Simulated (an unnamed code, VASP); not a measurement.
## CuSn (P6_3/mmc): VASP beside the unnamed code

Aim: how closely do two programs agree when they are given the same cell, functional and k mesh? The cell is taken from a series of runs on this material, whose earlier steps may have relaxed, scaled, displaced or heated it; both programs get it as it stands.

Main program and level: unnamed code; plane waves, with VASP 6.6.1 beside it; r2SCAN.

## 1. Set-up

It takes space group P6_3/mmc (No. 194, hexagonal). The conventional cell has a = 4.138 Å, b = 4.138 Å, c = 5.023 Å, α = 90.00°, β = 90.00°, γ = 120.00°. Cu has 2 Cu at 2.51 Å and 6 Sn at 2.70 Å nearest. Nearest to Sn lie 6 Cu at 2.70 Å. Farther neighbours are not listed.

## 2. The unnamed code: relaxation of cell and atoms, r2SCAN

The unnamed code runs on its PAW soft_1 files.

The relaxed volume is the usual yardstick between codes: in a stiff, nearly cubic crystal its relative difference is about their pressure difference at one cell divided by the bulk modulus.

input.yaml

```yaml
crystal:
  lattice:
    - [4.1375279, 0.0, 0.0]
    - [-2.068764, 3.5832043, 0.0]
    - [0.0, 0.0, 5.022739]
  atoms:
    - { symbol: Cu, position: [0.0, 0.0, 0.0] }
    - { symbol: Cu, position: [0.0, 0.0, 0.5] }
    - { symbol: Sn, position: [0.33333333, 0.66666667, 0.25] }
    - { symbol: Sn, position: [0.66666667, 0.33333333, 0.75] }
basis:
  ecutwfc: 500
  xc_grid: 2
hamiltonian:
  xc: r2scan
  pseudopotentials: { kind: paw, paw: { folder: soft_1 } }
kpoints:
  mp_grid: { grid: [11, 11, 8] }
scf:
  occupations: { method: fermi_dirac, width: 0.05 }
  max_iter: 150
output:
  forces: true
  stress: true
relax:
  f_tol: 0.01
  max_steps: 60
  cell: {}
checkpoint:
  write: "../r2scan.run"
  compress: false
  write_wavefunctions: false
  write_every: 100000
```

On the command line:

```bash
> dft run input.yaml --threads 4 --pin off --max-ram 6594MiB --backend cpu --events-out ev --progress --plain --runs-dir out
```

Numbers of over 12 decimals in the logs are rounded to 6 here.

What it wrote:

```text
Engine: dft, aarch64-unknown-linux-gnu
Pseudopotentials: kind: paw
Pseudopotential: Cu, paw, valence charge 19, recommended cutoff 500 eV (meta_gga), soft_1/Cu.paw
Pseudopotential: Sn, paw, valence charge 14, recommended cutoff 500 eV (meta_gga), soft_1/Sn.paw
Functional definition: r2SCAN
  parameter k0 = 0.174
  parameter k1 = 0.065
  parameter a1 = 4.9479
  exchange = r2scan_x(k0 = k0, k1 = k1, a1 = a1)
  correlation = r2scan_c
Crystal: 4 atoms, lattice volume = 74.465 Å³
Basis set: ecut = 500 eV, 1873 PW (Γ), exchange–correlation on 64×64×80 points (8 copies of the dense FFT grid, shifted against one another)
Bands: 40, of which v1, the nominal top of the filled ones, is band 33 counted from 1 (32 counted from 0)
Symmetry: 24 space group operations
Space group: P63/mmc (ITA 194), of the structure as read, at distance tolerance 4.2e-5 Å
k-points: 80 of 968
Non-local potential: Cu, projectors of the file, l = 0: 3, l = 1: 2, l = 2: 3, l = 3: 1
Non-local potential: Sn, projectors of the file, l = 0: 2, l = 1: 2, l = 2: 2, l = 3: 1
PAW form: soft (Blöchl's): semilocal exchange-correlation on the pseudo side does not see the compensation charge
PAW frozen core: Cu, regenerated for the run's functional (the file was generated under x = pbe(κ = 0.804, μ = 0.219515), c = pbe(β = 0.066725))
PAW frozen core: Sn, regenerated for the run's functional (the file was generated under x = pbe(κ = 0.804, μ = 0.219515), c = pbe(β = 0.066725))
PAW one-centre angular grid: Cu, 590 points (default); XC on 160 Gauss nodes
PAW one-centre angular grid: Sn, 590 points (default); XC on 160 Gauss nodes
Initial density: superposition of atomic densities (chi_scale 0.1, normalization cell, long waves kept (reshape's long-wave potential 0.00 eV rms))
Initial wavefunctions: pseudopotential atomic-orbital guess
Functional: x = r2scan, c = r2scan; τ floored in thin density (d = 2e-4 eV/Å³)
SCF iter   1: F=—  HF=-25340.757171 eV  |F-HF|=—  |Δ(HF+E_count)|=         —  Δρ=1.35e-1  dr2=8.84e0  dr2_τ=1.14e-2  ethr=3.10e-3  ⟨swp⟩=6.5  Hψ=12821  notcnv=0  defer=2
preconditioner: auto → Kerker (q_TF=auto, 2.674 Å⁻¹)  [metal: Δε(μ)=0.042 eV  Ē_g=15.602 eV  σ=0.050 eV  W_gap=0.21  n_scr=22 (ndim 8)  ℏωp=30.4 eV  f_vac=0.000  D(μ)=1.61/eV (n_scr^D=8)]
SCF iter   2: F=—  HF=-25340.741277 eV  |F-HF|=—  |Δ(HF+E_count)|=   1.59e-2  Δρ=7.95e-2  dr2=2.32e0  dr2_τ=9.28e-2  ethr=3.10e-3  ⟨swp⟩=2.9  Hψ=7099  notcnv=0  defer=133
SCF iter   3: F=—  HF=-25339.859767 eV  |F-HF|=—  |Δ(HF+E_count)|=   8.82e-1  Δρ=2.72e-2  dr2=4.39e-1  dr2_τ=7.32e-3  ethr=3.10e-3  ⟨swp⟩=2.0  Hψ=6711  notcnv=0  defer=144
SCF iter   4: F=—  HF=-25339.836070 eV  |F-HF|=—  |Δ(HF+E_count)|=   2.37e-2  Δρ=9.03e-3  dr2=5.16e-2  dr2_τ=1.31e-3  ethr=6.65e-4  ⟨swp⟩=2.0  Hψ=4241  notcnv=0  defer=139
SCF iter   5: F=—  HF=-25339.874794 eV  |F-HF|=—  |Δ(HF+E_count)|=   3.87e-2  Δρ=6.98e-3  dr2=3.23e-2  dr2_τ=2.66e-4  ethr=7.81e-5  ⟨swp⟩=2.0  Hψ=4670  notcnv=0  defer=139
SCF iter   6: F=—  HF=-25339.869886 eV  |F-HF|=—  |Δ(HF+E_count)|=   4.91e-3  Δρ=1.67e-3  dr2=3.91e-3  dr2_τ=1.01e-4  ethr=4.89e-5  ⟨swp⟩=1.8  Hψ=3411  notcnv=0  defer=140
SCF iter   7: F=—  HF=-25339.869819 eV  |F-HF|=—  |Δ(HF+E_count)|=   6.71e-5  Δρ=2.92e-4  dr2=1.13e-4  dr2_τ=2.53e-6  ethr=5.93e-6  ⟨swp⟩=2.1  Hψ=4315  notcnv=0  defer=140
SCF iter   8: F=—  HF=-25339.869810 eV  |F-HF|=—  |Δ(HF+E_count)|=   8.65e-6  Δρ=1.09e-4  dr2=9.76e-6  dr2_τ=4.98e-7  ethr=1.71e-7  ⟨swp⟩=2.0  Hψ=5095  notcnv=0  defer=140
SCF iter   9: F=—  HF=-25339.869817 eV  |F-HF|=—  |Δ(HF+E_count)|=   6.68e-6  Δρ=9.11e-5  dr2=6.05e-6  dr2_τ=7.02e-8  ethr=1.48e-8  ⟨swp⟩=2.0  Hψ=4247  notcnv=0  defer=140
SCF iter  10: F=—  HF=-25339.869816 eV  |F-HF|=—  |Δ(HF+E_count)|=   7.70e-7  Δρ=1.54e-5  dr2=1.80e-7  dr2_τ=9.04e-10  ethr=9.17e-9  ⟨swp⟩=2.0  Hψ=4198  notcnv=0  defer=140
SCF iter  11: F=-25339.869816 eV  HF=-25339.869816 eV  |F-HF|=1.02e-8  |Δ(HF+E_count)|=  4.73e-11  Δρ=2.97e-6  dr2=5.22e-9  dr2_τ=1.44e-9  ethr=1.52e-10  ⟨swp⟩=4.0  Hψ=9978  notcnv=0
SCF 1 converged in 11 iterations: F = -25339.869816 eV  dr2 = 5.22e-9
  greatest PAW one-centre occupation: 1.001 electrons in one spin orbital (limit 2), on the Cu atom at site 1 (counted from 0), in its partial waves of l = 0
relax step   1: F+E_penalty+E_count = -25339.86981598 eV  Δ(F+E_penalty+E_count) = +0.000e0 eV  max|allowed force component| = 4.048e-18 eV/Å  Δτ_max = 0.0000 Å  P = -0.009 GPa  Ω = 74.465 Å³  (11 SCF iters, dr2 threshold 1.00e-7 eV, accepted)
[...]
relax step   2: F+E_penalty+E_count = -25339.86986142 eV  Δ(F+E_penalty+E_count) = -4.543e-5 eV  max|allowed force component| = 3.397e-18 eV/Å  Δτ_max = 0.0000 Å  P = -0.025 GPa  Ω = 74.478 Å³  energy of the carried Pulay correction = -4.050e-6 eV  (5 SCF iters, dr2 threshold 4.76e-8 eV, accepted)
[...]
relax step   3: F+E_penalty+E_count = -25339.86987459 eV  Δ(F+E_penalty+E_count) = -1.317e-5 eV  max|allowed force component| = 8.095e-18 eV/Å  Δτ_max = 0.0000 Å  P = +0.011 GPa  Ω = 74.449 Å³  energy of the carried Pulay correction = +1.075e-6 eV  (5 SCF iters, dr2 threshold 1.20e-8 eV, accepted)
[...]
relax step   4: F+E_penalty+E_count = -25339.86987620 eV  Δ(F+E_penalty+E_count) = -1.616e-6 eV  max|allowed force component| = 1.041e-17 eV/Å  Δτ_max = 0.0000 Å  P = +0.011 GPa  Ω = 74.449 Å³  stress off target by 1.24e-2 GPa  SCF on the basis re-selected at this cell (its energy is not comparable with the rows above)  (4 SCF iters)
basis re-selected at this cell: Δ(F+E_penalty+E_count) = -1.616e-6 eV, ΔP = -0.000 GPa vs the last step (what re-selecting the basis moved, of the pressure what is left beyond the Pulay correction that the steps carried, after the strain that the cell walked since its last selection, with what the two solves' SCF thresholds leave and, on support functions, any second-order correction that the steps lacked; it is no m [...]
SCF converged after 4 iterations
Free energy (F): -25339.869876 eV
Harris-Foulkes:  -25339.869876 eV  (|F-HF|=0.00e0)
Internal energy: -25339.857669 eV  (E = F + TS)
E sigma→0 (E₀):  -25339.863773 eV
Entropy (-TS):   -0.012207 eV (-3.052 meV/atom)
Fermi energy:    13.243465 eV
--- Per-component energies (eV) ---
  E_band       = -1038.460597
  E_kinetic    = 856.584200
  E_local      = -12892.259718  (includes V_loc(G=0)·N_el)
  E_nonlocal   = 2082.923142
  E_hartree    = 5742.245444
  E_xc         = -355.677547
  E_vxc        = -353.383157  (∫ρ·V_xc dr)
  E_paw        = -12453.174701  (= ΣΔE_a)
  E_vpaw       = -2239.943132  (= ΣTr[D̂ρ^β])
  E_aug_tail   = 0.001018  (compensation charges beyond the density's cutoff)
  E_vtau       = 23.126164  (kinetic-family band-sum trace: ∫τ·v_τ [+ j·A + Jᵃ·Aᵃ] dr)
  E_ewald      = -8321.367937
  E_core_change = 0.868429  (= ΣΔE_core)
  E_smearing   = -0.012207  (= −TS)
  E_closure    = -0.000000  (closes the sum)
  Σ components = -25339.869876   (vs F -25339.869876, Δ=0.00e0)
--- Forces (eV/Å), atoms counted from 1 ---
  atom   1  Cu    -0.00000000    -0.00000000    -0.00000000
  atom   2  Cu     0.00000000     0.00000000     0.00000000
  atom   3  Sn    -0.00000000     0.00000000     0.00000000
  atom   4  Sn     0.00000000    -0.00000000     0.00000000
  max |Σ_I F_I| component: 2.89e-19 eV/Å
--- Stress (GPa, compression-positive) ---
        0.009846       0.000000       0.000000
        0.000000       0.009846       0.000000
        0.000000       0.000000       0.012417
  P = ⅓ Tr σ = 0.0107 GPa (0.107 kbar)
--- Relaxed structure (3 steps of the walk, 3 accepted, 1 SCFs on fresh bases) ---
  F+E_penalty+E_count = -25339.86987620 eV   max|allowed force component| = 1.041e-17 eV/Å   (the final SCF, on the basis selected at the relaxed cell)
  cell:  # Å, volume = 74.4488 Å³
    - [4.139903, 2.8884085968284304e-8, 0]
    - [-2.069952, 3.585261, 0]
    - [0, 0, 5.015875]
  atoms:
    - { symbol: Cu, position: [0, 0, 0] }
    - { symbol: Cu, position: [0, 0, 0.5] }
    - { symbol: Sn, position: [0.333333, 0.666667, 0.25] }
    - { symbol: Sn, position: [0.666667, 0.333333, 0.75] }
```

The job ended after 28 s (4 threads of Arm Neoverse V1, shared host; peak memory 0.6 GiB).

In the SCF lines HF is the Harris–Foulkes energy and dr2 the Hartree energy of the density residual, in eV; the loop may stop once dr2 is under the threshold and the program's other checks hold. Hψ counts applications of the Hamiltonian.

## 3. VASP: relaxation of cell and atoms, r2SCAN

The same cell, functional, mesh and smearing now go to VASP, with its own data sets.

Lines of VASP's logs that name or quote its potential files are left out.

INCAR

```
SYSTEM = CuSn
PREC = Accurate
ENCUT = 660
EDIFF = 1E-07
NELM = 120
ISMEAR = -1
SIGMA = 0.05
LREAL = .FALSE.
ALGO = Normal
METAGGA = R2SCAN
LASPH = .TRUE.
NBANDS = 31
LORBIT = 11
LWAVE = .FALSE.
LCHARG = .FALSE.
ISIF = 3
IBRION = 2
NSW = 80
EDIFFG = -0.005
GGA_COMPAT = .FALSE.
NELMIN = 4
LMIXTAU = .TRUE.
KPAR = 2
```

POSCAR

```
CuSn
1.0
    4.1375280000      0.0000000000      0.0000000000
   -2.0687640000      3.5832040000      0.0000000000
    0.0000000000      0.0000000000      5.0227390000
Cu Sn
2 2
Direct
    0.0000000000      0.0000000000      0.0000000000
    0.0000000000      0.0000000000      0.5000000000
    0.3333333333      0.6666666667      0.2500000000
    0.6666666667      0.3333333333      0.7500000000
```

KPOINTS

```
Automatic mesh
0
Gamma
11 11 8
0 0 0
```

PAW data sets: Cu and Sn_d (PBE family, release 64).

On the command line:

```bash
> mpirun -np 2 vasp_std
```

What it wrote:

```text
[banner, memory and clock lines left out]
running    2 mpi-ranks, on    1 nodes
 distrk:  each k-point on    1 cores,    2 groups
 distr:  one band on    1 cores,    1 groups

 POSCAR found type information on POSCAR CuSn
 POSCAR found :  2 types and       4 ions
|                                                                             |
|               ----> ADVICE to this user running VASP <----                  |
|                                                                             |
|     You enforced a specific xc type in the INCAR file but a different       |
|     [... a line on the potential file left out ...]
|     I HOPE YOU KNOW WHAT YOU ARE DOING!                                     |
|                                                                             |

 LDA part: xc-table for (None), standard interpolation
 POSCAR, INCAR and KPOINTS ok, starting setup
 FFT: planning ... GRIDC
 FFT: planning ... GRID_SOFT
 FFT: planning ... GRID
 WAVECAR not read
 entering main loop
       N       E                     dE             d eps       ncg     rms          rms(c)
DAV:   1     0.441202296532E+03    0.44120E+03   -0.28652E+04  5023   0.326E+03
DAV:   2    -0.103947412688E+02   -0.45160E+03   -0.43935E+03  4960   0.640E+02
DAV:   3    -0.782685057449E+02   -0.67874E+02   -0.66059E+02  5492   0.237E+02
DAV:   4    -0.809266103709E+02   -0.26581E+01   -0.26454E+01  6024   0.532E+01
DAV:   5    -0.810599612624E+02   -0.13335E+00   -0.13334E+00  7664   0.115E+01    0.149E+01
DAV:   6    -0.765767620217E+02    0.44832E+01   -0.52621E+01  5364   0.152E+02    0.117E+01
DAV:   7    -0.711147315766E+02    0.54620E+01   -0.11206E+01  6335   0.680E+01    0.305E+00
DAV:   8    -0.712391456296E+02   -0.12441E+00   -0.33889E+00  7371   0.313E+01    0.390E+00
DAV:   9    -0.708885211280E+02    0.35062E+00   -0.60707E-01  6927   0.136E+01    0.119E+00
DAV:  10    -0.711042816793E+02   -0.21576E+00   -0.20639E-01  6255   0.441E+00    0.479E-01
DAV:  11    -0.710926296150E+02    0.11652E-01   -0.15538E-02  6902   0.160E+00    0.198E-01
DAV:  12    -0.711029995766E+02   -0.10370E-01   -0.15128E-02  5448   0.103E+00    0.664E-02
DAV:  13    -0.711047199912E+02   -0.17204E-02   -0.14678E-03  6925   0.392E-01    0.264E-02
DAV:  14    -0.711048505089E+02   -0.13052E-03   -0.23035E-04  6115   0.134E-01    0.257E-02
DAV:  15    -0.711049632444E+02   -0.11274E-03   -0.41406E-05  6763   0.664E-02    0.780E-03
DAV:  16    -0.711049649065E+02   -0.16621E-05   -0.63327E-06  6676   0.274E-02    0.238E-03
DAV:  17    -0.711049661265E+02   -0.12200E-05   -0.15764E-06  6324   0.155E-02    0.223E-03
DAV:  18    -0.711049655409E+02    0.58562E-06   -0.30918E-07  4950   0.104E-02    0.713E-04
DAV:  19    -0.711049659912E+02   -0.45033E-06   -0.18030E-07  4298   0.379E-03    0.935E-05
DAV:  20    -0.711049658770E+02    0.11419E-06   -0.25557E-08  3166   0.182E-03    0.120E-04
DAV:  21    -0.711049659398E+02   -0.62746E-07   -0.72572E-09  3166   0.127E-03
   1 F= -.71104966E+02 E0= -.71098856E+02  d E =-.711050E+02
[...]
2 F= -.71105066E+02 E0= -.71098947E+02  d E =-.100423E-03
[...]
3 F= -.71105070E+02 E0= -.71098952E+02  d E =-.103815E-03
[...]
4 F= -.71105069E+02 E0= -.71098952E+02  d E =-.103497E-03
 curvature:  -0.39 expect dE=-0.580E-05 dE for cont linesearch -0.761E-08
 trial: gam= 0.07715 g(F)=  0.570E-44 g(S)=  0.148E-04 ort =-0.205E-05 (trialstep = 0.957E+00)
 search vector abs. value=  0.157E-04
 bond charge predicted
       N       E                     dE             d eps       ncg     rms          rms(c)
DAV:   1    -0.711051352596E+02   -0.65900E-04   -0.18965E-03  6996   0.405E-01    0.526E-02
DAV:   2    -0.711050925794E+02    0.42680E-04   -0.16157E-04  5926   0.273E-01    0.311E-02
DAV:   3    -0.711050868150E+02    0.57644E-05   -0.55525E-05  6009   0.168E-01    0.220E-02
DAV:   4    -0.711050770025E+02    0.98124E-05   -0.15848E-05  8160   0.880E-02    0.261E-03
DAV:   5    -0.711050779914E+02   -0.98890E-06   -0.35197E-06  6515   0.190E-02    0.124E-03
DAV:   6    -0.711050782155E+02   -0.22405E-06   -0.31029E-07  4581   0.621E-03    0.749E-04
DAV:   7    -0.711050783684E+02   -0.15292E-06   -0.32536E-08  2739   0.233E-03    0.404E-04
DAV:   8    -0.711050783004E+02    0.67970E-07   -0.21883E-08  2634   0.210E-03
   5 F= -.71105078E+02 E0= -.71098963E+02  d E =-.886340E-05
 trial-energy change:   -0.000009  1 .order   -0.000010   -0.000014   -0.000005
 step:   1.5113(harm=  1.5113)  dis= 0.00000  next Energy=   -71.105080 (dE=-0.110E-04)
 reached required accuracy - stopping structural energy minimisation
```

(Continued in part 2 of 2.)

[Lines on the potential files, build, host, timing and source positions are cut from VASP's logs without a mark.]

[Logs are printed without paths, hosts, clocks, repeated set-up lines and the standing remarks that a program may print on its own settings, such as how far it seeks lower states.]

[Hosts, paths, dates, database ids (printed as entryN), source tags and the programs' standing remarks are cut or masked in the printed files.]

[VASP runs that did not converge can be left out without a line of their own.]
